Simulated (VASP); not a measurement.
# TiZn3 in VASP: a series of runs, part 2 of 2

VASP 6.6.1. Earlier steps stand in the parts before.

## (4) Single point, PBEsol

INCAR

```
SYSTEM = TiZn3
  ALGO = Fast
  EDIFF = 1E-6
  ENCUT = 520
  GGA = PS
  ISIF = 2
  ISMEAR = 0
  LASPH = .True.
  LCHARG = .True.
  LELF = .True.
  LREAL = .False.
  LVHAR = .True.
  LWAVE = .False.
  NBANDS = 32
  NELM = 80
  PREC = Accurate
  SIGMA = 0.1
```

KPOINTS

```
k-points
0
Gamma
  4 4 4
  0 0 0
```

POSCAR

```
TiZn3
1.0
    3.9882440505     -0.0341348563     -0.0086953653
   -0.0341348563      3.9794152502      0.0059428184
   -0.0086953653      0.0059428184      3.9539400106
Ti Zn
1 3
Direct
   -0.0070092767     -0.0079014298     -0.0033284849
   -0.0083169029      0.5030498502      0.5090260070
    0.4898809178     -0.0055946576      0.5044007141
    0.4933442993      0.4767570473      0.0035270312
```

Run with:

```
$ cat potpaw_PBE.64/Ti_sv/POTCAR potpaw_PBE.64/Zn/POTCAR > POTCAR
$ mpirun -np 1 vasp_std > vasp.out
```

Wall time 76 s (1 thread of Intel Xeon 6975P-C (Granite Rapids), shared host); peak memory 0.2 GiB.

Results (log left out):

```yaml
Free_energy: -13.6837 eV
Pressure: -7.6 GPa
Largest_force: 0.234 eV/Å
Band_gap_on_the_k_mesh: zero (bands 24 and 25 overlap by 1.60 eV)
```

Forces on the atoms (eV/Å):
```
Ti  -0.052 -0.029  0.226
Zn   0.001 -0.104 -0.134
Zn   0.034 -0.051 -0.082
Zn   0.017  0.183 -0.009
```

Stress tensor (GPa, compression positive):
```
-7.24  0.85  0.20
 0.85 -7.39 -0.04
 0.20 -0.04 -8.13
```

Levels at points of the mesh, in eV from the Fermi level:
| k point | band 22 | band 23 | band 24 | band 25 | band 26 | band 27 |
| --- | --- | --- | --- | --- | --- | --- |
| (0.00, 0.00, 0.00) | -0.72 | 0.17 | 0.25 | 0.32 | 1.47 | 1.48 |
| (0.50, 0.00, 0.00) | -0.36 | -0.31 | -0.30 | 1.48 | 1.56 | 3.21 |
| (0.00, 0.50, 0.00) | -0.37 | -0.31 | -0.30 | 1.48 | 1.58 | 3.20 |
| (0.50, 0.50, 0.00) | -3.50 | -2.95 | 0.26 | 0.31 | 1.63 | 1.99 |
| (0.00, 0.00, 0.50) | -0.39 | -0.35 | -0.33 | 1.46 | 1.62 | 3.18 |
| (0.50, 0.00, 0.50) | -3.54 | -2.94 | 0.25 | 0.29 | 1.65 | 2.03 |
| (0.00, 0.50, 0.50) | -3.54 | -2.94 | 0.24 | 0.27 | 1.66 | 2.04 |
| (0.50, 0.50, 0.50) | -2.35 | -2.30 | -1.44 | -1.34 | -1.29 | 1.82 |

Caveat: the k points lie up to 0.40 Å⁻¹ apart, too coarse for converged energies and pressures of a metal; the PAW data sets were made with another functional, which shifts forces and pressure a little.

## (5) Single point, PBEsol

This run uses another cell than the first one, of 15.20 Å³/atom.

INCAR

```
PREC     = Accurate       # precision mode
ENCUT    = 520            # plane-wave cutoff, eV
EDIFF    = 1E-6           # SCF threshold, eV
ISMEAR   = 0              # smearing method
SIGMA    = 0.1            # smearing width, eV
LREAL    = False          # projectors in reciprocal space
LASPH    = True           # aspherical terms in the spheres
NELM     = 100            # most SCF steps
ALGO     = Normal         # electronic algorithm
ISIF     = 2              # what is computed and relaxed
LWAVE    = False          # write WAVECAR
LCHARG   = False          # write CHGCAR
GGA      = PS             # functional
NBANDS   = 32             # bands
```

KPOINTS

```
regular mesh
0
Gamma
  10 10 10
```

POSCAR

```
TiZn3
1.0
    3.9322000000      0.0000000000      0.0000000000
    0.0000000000      3.9322000000      0.0000000000
    0.0000000000      0.0000000000      3.9322000000
Ti Zn
1 3
Direct
    0.0000000000      0.0000000000      0.0000000000
    0.0000000000      0.5000000000      0.5000000000
    0.5000000000      0.0000000000      0.5000000000
    0.5000000000      0.5000000000      0.0000000000
```

Run with:

```
$ cat potpaw_PBE.64/Ti_sv/POTCAR potpaw_PBE.64/Zn/POTCAR > POTCAR
$ mpirun -np 1 vasp_std > vasp.out
```

Wall time 58 s (1 thread of Intel Xeon 6975P-C (Granite Rapids), shared host); peak memory 0.22 GiB.

The run converged. Its results:

```yaml
Free_energy: -13.8850 eV
Pressure: -5.6 GPa
Band_gap_on_the_k_mesh: zero (bands 24 and 25 overlap by 2.05 eV)
```

Levels at points of the mesh, in eV from the Fermi level:
| k point | band 20 | band 21 | band 22 | band 23 | band 24 | band 25 | band 26 | band 27 | band 28 | band 29 |
| --- | --- | --- | --- | --- | --- | --- | --- | --- | --- | --- |
| (0.00, 0.00, 0.00) | -6.24 | -0.73 | -0.73 | 0.26 | 0.26 | 0.26 | 1.50 | 1.50 | 1.50 | 5.31 |
| (0.50, 0.00, 0.00) | -6.23 | -6.02 | -0.38 | -0.38 | -0.36 | 1.49 | 1.59 | 3.45 | 4.15 | 4.15 |
| (0.50, 0.50, 0.00) | -5.24 | -3.55 | -3.55 | -3.02 | 0.24 | 0.24 | 1.65 | 2.07 | 2.28 | 5.52 |
| (0.50, 0.50, 0.50) | -2.39 | -2.39 | -2.39 | -2.39 | -1.39 | -1.39 | -1.39 | 1.85 | 1.85 | 3.83 |

Caveat: the cell stands under tension; the PAW data sets were made with another functional, which shifts forces and pressure a little.

## (6) Single point, PBEsol

This run uses another cell than the first one, of 15.20 Å³/atom.

INCAR

```
SYSTEM = TiZn3
ALGO = Fast
EDIFF = 1E-6
ENCUT = 520
GGA = PS
ISIF = 2
ISMEAR = 0
LASPH = .TRUE.
LCHARG = .TRUE.
LELF = .TRUE.
LREAL = .FALSE.
LVHAR = .TRUE.
LWAVE = .FALSE.
NBANDS = 32
NELM = 60
PREC = Accurate
SIGMA = 0.1
```

KPOINTS

```
k-points
0
G
  10 10 10
  0 0 0
```

POSCAR is that of step 5.

Potentials or basis: VASP PAW PBE potentials, release 64 (Ti_sv, Zn).

Run with:

```
$ cat potpaw_PBE.64/Ti_sv/POTCAR potpaw_PBE.64/Zn/POTCAR > POTCAR
$ mpirun -np 1 vasp_std > vasp.out
```

Wall time 96 s (1 thread of Intel Xeon 6975P-C (Granite Rapids), shared host); peak memory 0.22 GiB.

Results (log left out):

* Free energy: -13.8850 eV
* Pressure: -5.6 GPa
* Band gap on the k mesh: zero (bands 24 and 25 overlap by 2.05 eV)

Levels at points of the mesh, in eV from the Fermi level:
| k point | band 21 | band 22 | band 23 | band 24 | band 25 | band 26 | band 27 | band 28 |
| --- | --- | --- | --- | --- | --- | --- | --- | --- |
| (0.00, 0.00, 0.00) | -0.73 | -0.73 | 0.26 | 0.26 | 0.26 | 1.50 | 1.50 | 1.50 |
| (0.50, 0.00, 0.00) | -6.02 | -0.38 | -0.38 | -0.36 | 1.49 | 1.59 | 3.45 | 4.15 |
| (0.50, 0.50, 0.00) | -3.55 | -3.55 | -3.02 | 0.24 | 0.24 | 1.65 | 2.07 | 2.28 |
| (0.50, 0.50, 0.50) | -2.39 | -2.39 | -2.39 | -1.39 | -1.39 | -1.39 | 1.84 | 1.84 |

Caveat: the cell stands under tension; the PAW data sets were made with another functional, which shifts forces and pressure a little.

## (7) Summary

| cell | k mesh | gap on the mesh (eV) | pressure (GPa) | largest force (eV/Å) |
| --- | --- | --- | --- | --- |
| a = 3.988, b = 3.980, c = 3.954 Å, angles 89.8, 90.3, 91.0°, 4 atoms, atomic positions A | 1 × 1 × 1 | - | 3.5 | 0.16 |
| a = 3.988, b = 3.980, c = 3.954 Å, angles 89.8, 90.3, 91.0°, 4 atoms, atomic positions A | 2 × 2 × 2 | none | -8.6 | 0.24 |
| a = 3.988, b = 3.980, c = 3.954 Å, angles 89.8, 90.3, 91.0°, 4 atoms, atomic positions A | 4 × 4 × 4 | none | -7.6 | 0.23 |
| a = 3.932 Å, 4 atoms, atomic positions B | 10 × 10 × 10 | none | -5.6 | - |

Alike in all rows: task single point; level PBEsol; potentials or basis VASP PAW PBE potentials, release 64 (Ti_sv, Zn); no spin polarisation; cutoff (eV) 520; smearing gaussian 0.1 eV.

Caveats: some runs use coarse meshes; the PAW data sets were made with another functional, which shifts forces and pressure a little; the cell stands under tension (at least some runs).

Absolute energies hang on the potentials; compare differences alone.
